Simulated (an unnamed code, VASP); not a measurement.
# Cross-check of MnAs between VASP and the unnamed code, part 2 of 2

One calculation is typed for both programs; each brings its own data sets and cutoff. How far apart do they land?

VASP 6.6.1 and the unnamed code.

So far: Starting point; VASP: relaxation of cell and atoms, r2SCAN.

The database entry behind the starting cell differs from later determinations by our own check (0.1 to 0.3 % short, probably kX units), so it need not match the best structure at ambient conditions.

### 3. The unnamed code: relaxation of cell and atoms, r2SCAN

Level of this step: the unnamed code beside VASP: Kohn-Sham DFT, plane waves, r2SCAN (unnamed code).

The unnamed code runs on its default PAW (the set named soft_2) files.

The same cell, functional, mesh and smearing now go to the unnamed code, which takes its cutoff from its data sets.

input.yaml reads:

```yaml
crystal:
  lattice:
    - [3.71, 0.0, 0.0]
    - [-1.855, 3.212954248, 0.0]
    - [0.0, 0.0, 5.691]
  atoms:
    - { symbol: Mn, position: [0.0, 0.0, 0.0], spin: 4.0 }
    - { symbol: Mn, position: [0.0, 0.0, 0.5], spin: 4.0 }
    - { symbol: As, position: [0.3333333333, 0.6666666667, 0.25] }
    - { symbol: As, position: [0.6666666667, 0.3333333333, 0.75] }
hamiltonian:
  xc: r2scan
  pseudopotentials: { kind: paw }
magnetization:
  spin_polarized: true
kpoints:
  mp_grid: { grid: [6, 6, 4] }
scf:
  occupations: { method: fermi_dirac, width: 0.05 }
relax:
  f_tol: 0.01
  max_steps: 60
  cell: { stress_tol: 0.05 }
output:
  forces: true
  stress: true
```

Launch:

```
$ dft run input.yaml --threads 4 --pin off --max-ram 9216MiB --backend cpu --events-out ev --progress --plain --runs-dir out
```

Numbers of over 12 decimals in the logs are rounded to 6 here.

The log of the run:

```text
Engine: dft, aarch64-unknown-linux-gnu
Pseudopotentials: kind: paw
Pseudopotential: Mn, paw, valence charge 15, recommended cutoff 500 eV (meta_gga), Mn.paw
Pseudopotential: As, paw, valence charge 15, recommended cutoff 500 eV (meta_gga), As.paw
Functional definition: r2SCAN
  parameter k0 = 0.174
  parameter k1 = 0.065
  parameter a1 = 4.9479
  exchange = r2scan_x(k0 = k0, k1 = k1, a1 = a1)
  correlation = r2scan_c
Crystal: 4 atoms, lattice volume = 67.837 Å³
Basis set: ecut = 500 eV, 1725 PW (Γ), exchange–correlation on 120×120×180 points (64 copies of the dense FFT grid, shifted against one another)
Bands: 41, of which v1, the nominal top of the filled ones, is band 30 counted from 1 (29 counted from 0)
Symmetry: 24 space group operations
Space group: P63/mmc (ITA 194), of the structure as read, at distance tolerance 4.1e-5 Å
Magnetic group: BNS 194.263 (UNI 1493), of the structure as read, at distance tolerance 4.1e-5 Å
k-points: 21 of 144
Non-local potential: Mn, projectors of the file, l = 0: 3, l = 1: 2, l = 2: 3, l = 3: 1
Non-local potential: As, projectors of the file, l = 0: 2, l = 1: 2, l = 2: 3, l = 3: 1
PAW form: soft (Blöchl's): semilocal exchange-correlation on the pseudo side does not see the compensation charge
PAW frozen core: Mn, regenerated for the run's functional (the file was generated under x = pbe(κ = 0.804, μ = 0.219515), c = pbe(β = 0.066725))
PAW frozen core: As, regenerated for the run's functional (the file was generated under x = pbe(κ = 0.804, μ = 0.219515), c = pbe(β = 0.066725))
PAW one-centre angular grid: Mn, 590 points (default); XC on 160 Gauss nodes
PAW one-centre angular grid: As, 590 points (default); XC on 160 Gauss nodes
Initial density: superposition of atomic densities (chi_scale 0.1, normalization cell)
Starting moments: Σ|m| = 8 μB on 2 of 4 sites
Initial wavefunctions: pseudopotential atomic-orbital guess
Functional: x = r2scan, c = r2scan; τ floored in thin density (d = 2e-4 eV/Å³)
iter 1 solved again at ethr=8.93e-4 eV; its pass at ethr=3.10e-3 eV (dr2=5.36e-1 eV) is discarded
SCF iter   1: F=—  HF=-17537.830312 eV  |F-HF|=—  |Δ(HF+E_count)|=         —  Δρ=2.37e-2 (↑1.35e-2 ↓2.37e-2)  dr2=5.71e-1  dr2_τ=6.99e-3  dr2_m=1.03e-1  M=7.484 μB ∫|m|=8.128 μB  β_m=1.00  ethr=8.93e-4  ⟨swp⟩=2.8  Hψ=8824  notcnv=0
Mixer restart at iter 1: flushing history
eigensolver tolerance schedule calibrated: the retry pair's looser diagonalisation under-reported the residual by θ = 0.06 (0.11/decade); ethr = c·dr2/N_el runs at the constant in force after the calibration composes with the one it found (an armed cap, an earlier calibration), c = 7.7e-2
preconditioner: auto → Kerker (q_TF=auto, 2.673 Å⁻¹)  [metal: Δε(μ)=0.096 eV  Ē_g=9.313 eV  σ=0.050 eV  W_gap=0.44  n_scr=22 (ndim 8)  ℏωp=22.1 eV  f_vac=0.000  D(μ)=1.86/eV (n_scr^D=10)]
spin=Collinear: Kerker preconditioning applied to the charge; magnetization (m = ρ↑ − ρ↓) channel mixes plain (no charge-response kernel on spin).
SCF iter   2: F=—  HF=-17538.153842 eV  |F-HF|=—  |Δ(HF+E_count)|=   3.24e-1  Δρ=1.16e-2 (↑1.16e-2 ↓1.15e-2)  dr2=2.43e-1  dr2_τ=1.33e-3  dr2_m=1.40e-2  M=7.382 μB ∫|m|=8.296 μB  β_m=1.00  ethr=7.36e-4  ⟨swp⟩=3.3  Hψ=3093  notcnv=0  defer=57  κ⁻¹=1.0e0(r=1)
SCF iter   3: F=—  HF=-17538.022658 eV  |F-HF|=—  |Δ(HF+E_count)|=         —  Δρ=1.53e-2 (↑8.93e-3 ↓1.53e-2)  dr2=3.58e-1  dr2_τ=3.26e-3  dr2_m=1.27e-2  M=7.086 μB ∫|m|=8.232 μB  β_m=1.00  ethr=3.14e-4  ⟨swp⟩=2.0  Hψ=2290  notcnv=0  defer=127
Mixer restart at iter 3: flushing history
SCF iter   4: F=—  HF=-17538.461244 eV  |F-HF|=—  |Δ(HF+E_count)|=   4.39e-1  Δρ=9.82e-3 (↑7.13e-3 ↓9.82e-3)  dr2=2.17e-1  dr2_τ=1.49e-3  dr2_m=2.16e-3  M=7.028 μB ∫|m|=8.190 μB  β_m=1.00  ethr=3.14e-4  ⟨swp⟩=2.0  Hψ=2210  notcnv=0  defer=128  κ⁻¹=1.0e0(r=1)
SCF iter   5: F=—  HF=-17538.917019 eV  |F-HF|=—  |Δ(HF+E_count)|=   4.56e-1  Δρ=3.86e-3 (↑3.86e-3 ↓3.40e-3)  dr2=4.55e-2  dr2_τ=2.98e-4  dr2_m=1.05e-3  M=6.992 μB ∫|m|=8.102 μB  β_m=1.00  ethr=2.80e-4  ⟨swp⟩=2.9  Hψ=3436  notcnv=0  defer=128  κ⁻¹=1.5e-2(r=2)
SCF iter   6: F=—  HF=-17538.896079 eV  |F-HF|=—  |Δ(HF+E_count)|=   2.09e-2  Δρ=2.37e-3 (↑2.05e-3 ↓2.37e-3)  dr2=1.11e-2  dr2_τ=1.36e-4  dr2_m=7.06e-5  M=7.051 μB ∫|m|=8.075 μB  β_m=1.00  ethr=5.87e-5  ⟨swp⟩=2.2  Hψ=2831  notcnv=0  defer=127  κ⁻¹=4.5e-3(r=3)
SCF iter   7: F=—  HF=-17538.915215 eV  |F-HF|=—  |Δ(HF+E_count)|=   1.91e-2  Δρ=1.39e-3 (↑1.26e-3 ↓1.39e-3)  dr2=3.93e-3  dr2_τ=3.27e-5  dr2_m=4.45e-5  M=7.068 μB ∫|m|=8.093 μB  β_m=1.00  ethr=1.43e-5  ⟨swp⟩=2.0  Hψ=3289  notcnv=0  defer=124  κ⁻¹=2.3e-3(r=4)
SCF iter   8: F=—  HF=-17538.929542 eV  |F-HF|=—  |Δ(HF+E_count)|=   1.43e-2  Δρ=7.95e-4 (↑7.57e-4 ↓7.95e-4)  dr2=1.88e-3  dr2_τ=1.29e-5  dr2_m=1.46e-5  M=7.075 μB ∫|m|=8.128 μB  β_m=1.00  ethr=5.06e-6  ⟨swp⟩=2.0  Hψ=3276  notcnv=0  defer=124  κ⁻¹=5.4e-4(r=5)
SCF iter   9: F=—  HF=-17538.927559 eV  |F-HF|=—  |Δ(HF+E_count)|=   1.98e-3  Δρ=6.28e-4 (↑6.28e-4 ↓6.26e-4)  dr2=1.11e-3  dr2_τ=7.71e-6  dr2_m=6.16e-7  M=7.079 μB ∫|m|=8.139 μB  β_m=1.00  ethr=2.43e-6  ⟨swp⟩=1.7  Hψ=2029  notcnv=0  defer=124  κ⁻¹=4.3e-4(r=6)
[...]
SCF iter  16: F=—  HF=-17538.930117 eV  |F-HF|=—  |Δ(HF+E_count)|=   3.65e-7  Δρ=7.09e-6 (↑7.09e-6 ↓4.17e-6)  dr2=2.97e-8  dr2_τ=3.10e-10  dr2_m=5.33e-9  M=7.081 μB ∫|m|=8.126 μB  β_m=1.00  ethr=1.29e-10  ⟨swp⟩=2.0  Hψ=2996  notcnv=0  defer=124  κ⁻¹=3.3e-6(r=8)
SCF iter  17: F=—  HF=-17538.930116 eV  |F-HF|=—  |Δ(HF+E_count)|=   5.44e-7  Δρ=4.50e-6 (↑4.50e-6 ↓2.56e-6)  dr2=1.52e-8  dr2_τ=1.10e-10  dr2_m=1.62e-9  M=7.081 μB ∫|m|=8.127 μB  β_m=1.00  ethr=3.83e-11  ⟨swp⟩=2.0  Hψ=2977  notcnv=0  defer=124  κ⁻¹=1.4e-6(r=8)
SCF iter  18: F=—  HF=-17538.930116 eV  |F-HF|=—  |Δ(HF+E_count)|=   9.50e-8  Δρ=8.88e-7 (↑8.88e-7 ↓8.51e-7)  dr2=1.17e-9  dr2_τ=9.60e-12  dr2_m=9.89e-11  M=7.080 μB ∫|m|=8.127 μB  β_m=1.00  ethr=1.96e-11  ⟨swp⟩=2.3  Hψ=3020  notcnv=0  defer=124  κ⁻¹=3.5e-6(r=8)
SCF iter  19: F=-17538.930116 eV  HF=-17538.930116 eV  |F-HF|=4.00e-9  |Δ(HF+E_count)|=   4.57e-8  Δρ=2.44e-6 (↑2.44e-6 ↓2.04e-6)  dr2=1.22e-8  dr2_τ=4.95e-11  dr2_m=7.50e-10  M=7.080 μB ∫|m|=8.127 μB  ethr=1.51e-12  ⟨swp⟩=1.2  Hψ=4878  notcnv=0
SCF 1 converged in 19 iterations: F = -17538.930116 eV  dr2 = 1.22e-8
  greatest PAW one-centre occupation: 1.004 electrons in one spin orbital (limit 2), on the Mn atom at site 1 (counted from 0), in its partial waves of l = 1
relax step   1: F+E_penalty+E_count = -17538.93011628 eV  Δ(F+E_penalty+E_count) = +0.000e0 eV  max|allowed force component| = 9.252e-18 eV/Å  Δτ_max = 0.0000 Å  P = +0.973 GPa  Ω = 67.837 Å³  (19 SCF iters, dr2 threshold 1.00e-7 eV, accepted)
[...]
relax step   2: F+E_penalty+E_count = -17538.93635521 eV  Δ(F+E_penalty+E_count) = -6.239e-3 eV  max|allowed force component| = 6.939e-18 eV/Å  Δτ_max = 0.0000 Å  P = +0.159 GPa  Ω = 68.474 Å³  energy of the carried Pulay correction = -3.074e-4 eV  (10 SCF iters, dr2 threshold 4.00e-7 eV, accepted)
[...]
relax step   3: F+E_penalty+E_count = -17538.93638299 eV  Δ(F+E_penalty+E_count) = -2.778e-5 eV  max|allowed force component| = 1.156e-17 eV/Å  Δτ_max = 0.0000 Å  P = +0.034 GPa  Ω = 68.596 Å³  energy of the carried Pulay correction = -3.618e-4 eV  (9 SCF iters, dr2 threshold 8.61e-8 eV, accepted)
[...]
relax step   4: F+E_penalty+E_count = -17538.93673163 eV  Δ(F+E_penalty+E_count) = -3.486e-4 eV  max|allowed force component| = 1.648e-17 eV/Å  Δτ_max = 0.0000 Å  P = +0.037 GPa  Ω = 68.596 Å³  stress off target by 4.34e-2 GPa  SCF on the basis re-selected at this cell (its energy is not comparable with the rows above)  (12 SCF iters)
basis re-selected at this cell: Δ(F+E_penalty+E_count) = -3.486e-4 eV, ΔP = +0.003 GPa vs the last step (what re-selecting the basis moved, of the pressure what is left beyond the Pulay correction that the steps carried, after the strain that the cell walked since its last selection, with what the two solves' SCF thresholds leave and, on support functions, any second-order correction that the steps lacked; it is no m [...]
an SCF from antiferromagnetic starting moments (-4.00, 4.00, 0.00, 0.00 Bohr magnetons, atom by atom) was not made, so that it is not known whether that order lies lower: the deck asks for what bars it, or types moments that do (magnetization.spin_polarized, in the input reference, names some of the keys), or the run goes by scf.lower_state_search: light, the default, which as a rule tries one only behind a close tha [...]
SCF converged after 12 iterations
Stability not checked: this state was not tested for a lower state beside it, because the mixer in use, unlike msr1, does not test its closes by its own steps (another_mixer; see scf.mixing.algorithm and scf.lower_state_search)
Magnetization: 7.1110 μB (33.5555 up, 26.4445 down)
Absolute magnetization: 8.1880 μB (∫|ρ↑−ρ↓|, with the PAW one-centre terms)
Spin contamination: 0.4390 ħ² per cell (⟨S²⟩ above its minimum at these occupations)
Per-site moments (μB) at R_I (Å): [(3.649981, 1.065291), (3.649981, 1.065291), (-0.180236, 1.065291), (-0.180236, 1.065291)]
Free energy (F): -17538.936732 eV
Harris-Foulkes:  -17538.936732 eV  (|F-HF|=1.46e-11)
Internal energy: -17538.918070 eV  (E = F + TS)
E sigma→0 (E₀):  -17538.927401 eV
Entropy (-TS):   -0.018661 eV (-4.665 meV/atom)
Fermi energy:    13.289606 eV
--- Per-component energies (eV) ---
  E_band       = -985.098254
  E_kinetic    = 811.478589
  E_local      = -7185.760805  (includes V_loc(G=0)·N_el)
  E_nonlocal   = -840.538427
  E_hartree    = 3445.729918
  E_xc         = -366.325734
  E_vxc        = -488.946178  (∫ρ·V_xc dr)
  E_paw        = -6325.215265  (= ΣΔE_a)
  E_vpaw       = -203.259693  (= ΣTr[D̂ρ^β])
  E_aug_tail   = -0.000023  (compensation charges beyond the density's cutoff)
  E_vtau       = 30.468725  (kinetic-family band-sum trace: ∫τ·v_τ [+ j·A + Jᵃ·Aᵃ] dr)
  E_ewald      = -7074.805422
  E_core_change = -3.480902  (= ΣΔE_core)
  E_smearing   = -0.018661  (= −TS)
  E_closure    = -0.000000  (closes the sum)
  Σ components = -17538.936732   (vs F -17538.936732, Δ=0.00e0)
--- Forces (eV/Å), atoms counted from 1 ---
  atom   1  Mn     0.00000000    -0.00000000     0.00000000
  atom   2  Mn     0.00000000    -0.00000000     0.00000000
  atom   3  As    -0.00000000     0.00000000    -0.00000000
  atom   4  As     0.00000000    -0.00000000     0.00000000
  max |Σ_I F_I| component: 1.16e-18 eV/Å
--- Stress (GPa, compression-positive) ---
        0.033792       0.000000       0.000000
        0.000000       0.033792      -0.000000
        0.000000      -0.000000       0.043399
  P = ⅓ Tr σ = 0.0370 GPa (0.370 kbar)
--- Relaxed structure (3 steps of the walk, 3 accepted, 1 SCFs on fresh bases) ---
  F+E_penalty+E_count = -17538.93673163 eV   max|allowed force component| = 1.648e-17 eV/Å   (the final SCF, on the basis selected at the relaxed cell)
  cell:  # Å, volume = 68.5965 Å³
    - [3.747493, 0.0, 0]
    - [-1.873747, 3.245425, 0]
    - [0, 1.230019134944238e-19, 5.640134]
  atoms:
    - { symbol: Mn, position: [0, 0, 0] }
    - { symbol: Mn, position: [0, 0, 0.500000] }
    - { symbol: As, position: [0.333333, 0.666667, 0.250000] }
    - { symbol: As, position: [0.666667, 0.333333, 0.75] }
```

The job ended after 25 s (4 threads of Arm Neoverse V1, shared host; peak memory 0.67 GiB).

### 4. Side by side

Known differences besides the PAW data sets themselves: VASP keeps PBE cores, the unnamed code makes them for the functional; both relaxations stop at a tolerance, which leaves soft axes loose, and VASP keeps its plane-wave basis; the data sets hold 60 valence electrons in the unnamed code (default PAW (the set named soft_2) files) and 36 in VASP; the cutoff is 500 eV in the unnamed code and 520 eV in VASP; the unnamed code adds a Pulay correction to the stress that steers its cell, VASP none; site moments are counted in spheres of each program's own size. Total energies have different zeros and are not compared.

The two programs side by side:

| quantity | unnamed code | VASP | difference |
| --- | --- | --- | --- |
| volume (Å³) | 68.60 | 68.86 | -0.38 % |
| edge a after relaxation, in the typed setting (Å) | 3.748 | 3.751 | -0.10 % |
| edge c after relaxation, in the typed setting (Å) | 5.640 | 5.651 | -0.18 % |
| total moment (μB) | 7.11 | 7.14 | -0.03 |
| moment on Mn1 (μB) | 3.65 | 3.71 | -0.06 |
| moment on Mn2 (μB) | 3.65 | 3.71 | -0.06 |
| moment on As3 (μB) | -0.18 | -0.18 | 0.00 |
| moment on As4 (μB) | -0.18 | -0.18 | 0.00 |

The walks stopped with 0.04 GPa left in the unnamed code and -0.01 GPa in VASP; each walk ends within a tolerance, so the volume difference is uncertain by about these residues over the bulk modulus, most in soft cells.

### 5. VASP: relaxation of cell and atoms, r2SCAN with rVV10

The relaxed volume is the usual yardstick between codes: its relative difference is about their pressure difference at one cell divided by the bulk modulus.

INCAR reads:

```
SYSTEM = MnAs
PREC = Accurate
ENCUT = 520
EDIFF = 1E-06
NELM = 100
ISMEAR = -1
SIGMA = 0.05
LREAL = .FALSE.
ALGO = Normal
METAGGA = R2SCAN
LUSE_VDW = .TRUE.
IVDW_NL = 2
BPARAM = 11.95
CPARAM = 0.0093
LASPH = .TRUE.
NBANDS = 26
ISPIN = 2
MAGMOM = 4 4 0 0
LMAXMIX = 4
LORBIT = 11
LWAVE = .FALSE.
LCHARG = .FALSE.
KPAR = 4
IBRION = 2
NSW = 60
ISIF = 3
EDIFFG = -0.01
```

POSCAR reads:

```
MnAs
1.0
    3.7100000000      0.0000000000      0.0000000000
   -1.8550000000      3.2129542480      0.0000000000
    0.0000000000      0.0000000000      5.6910000000
Mn As
2 2
Direct
    0.0000000000      0.0000000000      0.0000000000
    0.0000000000      0.0000000000      0.5000000000
    0.3333333333      0.6666666667      0.2500000000
    0.6666666667      0.3333333333      0.7500000000
```

KPOINTS reads:

```
Automatic mesh
0
Gamma
6 6 4
0 0 0
```

PAW data sets: Mn_pv and As (PBE family, release 64).

Launch:

```
$ mpirun -np 4 vasp_std
```

The log of the run:

```text
[banner, memory and clock lines left out]
running    4 mpi-ranks, on    1 nodes
[...]
|                                                                             |
|               ----> ADVICE to this user running VASP <----                  |
|                                                                             |
|     You have switched on vdW-DFT.                                           |
|     This routine was written and supplied by Jiri Klimes. We recommend      |
|     that you carefully read and cite the following publications:            |
|       J. Klimes, D.R. Bowler, A. Michelides                                 |
|          J. Phys.: Cond Matt. 22 022201 (2010)                              |
|       J. Klimes, D.R. Bowler, A. Michelides                                 |
|          Phys. Rev. B. 83, 195131 (2011)                                    |
|     and references therein.                                                 |
|                                                                             |

[...]
Total rVV10 correction in eV:      0.8565067    40.5771794
Total rVV10 correction in eV:      0.8565067    40.5771794
Total rVV10 correction in eV:      0.8565067    40.5771794
Total rVV10 correction in eV:      0.8565067    40.5771794
DAV:   8    -0.599938230187E+02   -0.28195E-05   -0.68475E-08  1104   0.223E-03    0.722E-04
Total rVV10 correction in eV:      0.8565061    40.5771794
Total rVV10 correction in eV:      0.8565061    40.5771794
Total rVV10 correction in eV:      0.8565061    40.5771794
Total rVV10 correction in eV:      0.8565061    40.5771794
DAV:   9    -0.599938235738E+02   -0.55517E-06   -0.19544E-08  1104   0.140E-03
Total rVV10 correction in eV:      0.8565064    40.5771794
Total rVV10 correction in eV:      0.8565064    40.5771794
Total rVV10 correction in eV:      0.8565064    40.5771794
Total rVV10 correction in eV:      0.8565064    40.5771794
Total rVV10 correction in eV:      0.8565061    40.5771794
Total rVV10 correction in eV:      0.8565061    40.5771794
Total rVV10 correction in eV:      0.8565061    40.5771794
Total rVV10 correction in eV:      0.8565061    40.5771794
   5 F= -.59993824E+02 E0= -.59984803E+02  d E =-.430236E-03  mag=     7.0466
[...]
reached required accuracy - stopping structural energy minimisation
```

From OUTCAR (step 5):

```text
  Total       -0.0150547     -0.0150547      0.0190219      0.0000000      0.0000000     -0.0000000
  in kB       -0.3553147     -0.3553147      0.4489491      0.0000000      0.0000000     -0.0000000
  external PRESSURE =      -0.0872268 kB  Pullay stress =       0.0000000 kB

 POSITION                                       TOTAL-FORCE (eV/Angst)
 -----------------------------------------------------------------------------------
     -1.86810      3.23565      0.00000         0.000000      0.000000      0.000000
      0.00000      0.00000      2.80767         0.000000     -0.000000      0.000000
     -0.00000      2.15710      1.40383         0.000000     -0.000000     -0.000000
      1.86810      1.07855      4.21150        -0.000000      0.000000      0.000000
 -----------------------------------------------------------------------------------
    total drift:                               -0.000000      0.000000      0.000000

  FREE ENERGIE OF THE ION-ELECTRON SYSTEM (eV)
  ---------------------------------------------------
  free  energy   TOTEN  =       -59.9938235738 eV

  energy  without entropy=      -59.9757831593  energy(sigma->0) =      -59.98480337

 magnetization (x)
# of ion       s       p       d       tot
------------------------------------------
    1        0.038   0.032   3.592   3.663
    2        0.038   0.032   3.592   3.663
    3        0.017  -0.205   0.009  -0.180
    4        0.017  -0.205   0.009  -0.180
--------------------------------------------------
tot          0.110  -0.345   7.202   6.966

[... 2 parts as in an earlier step ...]

[... 2 further parts left out ...]
[key lines of the parts left out:]
E-fermi :   6.9876
```

### 6. The unnamed code: relaxation of cell and atoms, r2SCAN with rVV10

The same cell, functional, mesh and smearing now go to the unnamed code, which takes its cutoff from its data sets.

Edit input.yaml of step 3 so:

```diff
@@ -13,2 +13,3 @@
   pseudopotentials: { kind: paw }
+  dispersion: rvv10
 magnetization:
```

Launch:

```
$ dft run input.yaml --threads 4 --pin off --max-ram 9216MiB --backend cpu --events-out ev --progress --plain --runs-dir out
```

The log of the run:

```text
[...]
Crystal: 4 atoms, lattice volume = 67.837 Å³
Basis set: ecut = 500 eV, 1725 PW (Γ), exchange–correlation on 128×128×192 points (64 copies of the dense FFT grid, shifted against one another)
Bands: 41, of which v1, the nominal top of the filled ones, is band 30 counted from 1 (29 counted from 0)
Symmetry: 24 space group operations
[...]
cell:  # Å, volume = 67.4378 Å³
    - [3.727469, 0.0, 0]
    - [-1.863734, 3.228083, -6.226218713175368e-19]
    - [0, -1.1028296066934523e-18, 5.604603]
  atoms:
    - { symbol: Mn, position: [0, 0, 0] }
    - { symbol: Mn, position: [0, 0, 0.500000] }
    - { symbol: As, position: [0.333333, 0.666667, 0.250000] }
    - { symbol: As, position: [0.666667, 0.333333, 0.750000] }
[key lines of the parts left out:]
SCF converged after 12 iterations
Magnetization: 6.9960 μB (33.4980 up, 26.5020 down)
Free energy (F): -17534.783727 eV
Fermi energy:    13.540859 eV
P = ⅓ Tr σ = -0.0002 GPa (-0.002 kbar)
```

Run time: 36 s. Hardware: 4 threads; peak memory 0.72 GiB.

### 7. Comparison

Both answers:

| quantity | unnamed code | VASP | difference |
| --- | --- | --- | --- |
| volume (Å³) | 67.44 | 67.88 | -0.66 % |
| edge a after relaxation, in the typed setting (Å) | 3.728 | 3.736 | -0.23 % |
| edge c after relaxation, in the typed setting (Å) | 5.605 | 5.615 | -0.19 % |
| total moment (μB) | 7.00 | 7.05 | -0.05 |
| moment on Mn1 (μB) | 3.59 | 3.66 | -0.07 |
| moment on Mn2 (μB) | 3.59 | 3.66 | -0.07 |
| moment on As3 (μB) | -0.18 | -0.18 | 0.00 |
| moment on As4 (μB) | -0.18 | -0.18 | 0.00 |

The walks stopped with 0.00 GPa left in the unnamed code and -0.01 GPa in VASP; each walk ends within a tolerance, so the volume difference is uncertain by about these residues over the bulk modulus, most in soft cells.

### 8. What came out

```yaml
difference_in_volume_relaxation_of_cell_and_atoms_r2scan: -0.38 %
difference_in_volume_relaxation_of_cell_and_atoms_r2scan_with_rvv10: -0.66 %
```

In words: The difference in volume is -0.66 % (relaxation of cell and atoms, r2SCAN with rVV10), within the 1.2 % picked in this series as the mark of a large difference, as far as the stopping tolerances let one tell. How closely two codes agree says nothing of how well the functional describes the real material.

[Lines on the potential files, build, host, timing and source positions are cut from VASP's logs without a mark.]

[Logs are printed without paths, hosts, clocks, repeated set-up lines and the standing remarks that a program may print on its own settings, such as how far it seeks lower states.]

[Hosts, paths, dates, database ids (printed as entryN), source tags and the programs' standing remarks are cut or masked in the printed files.]
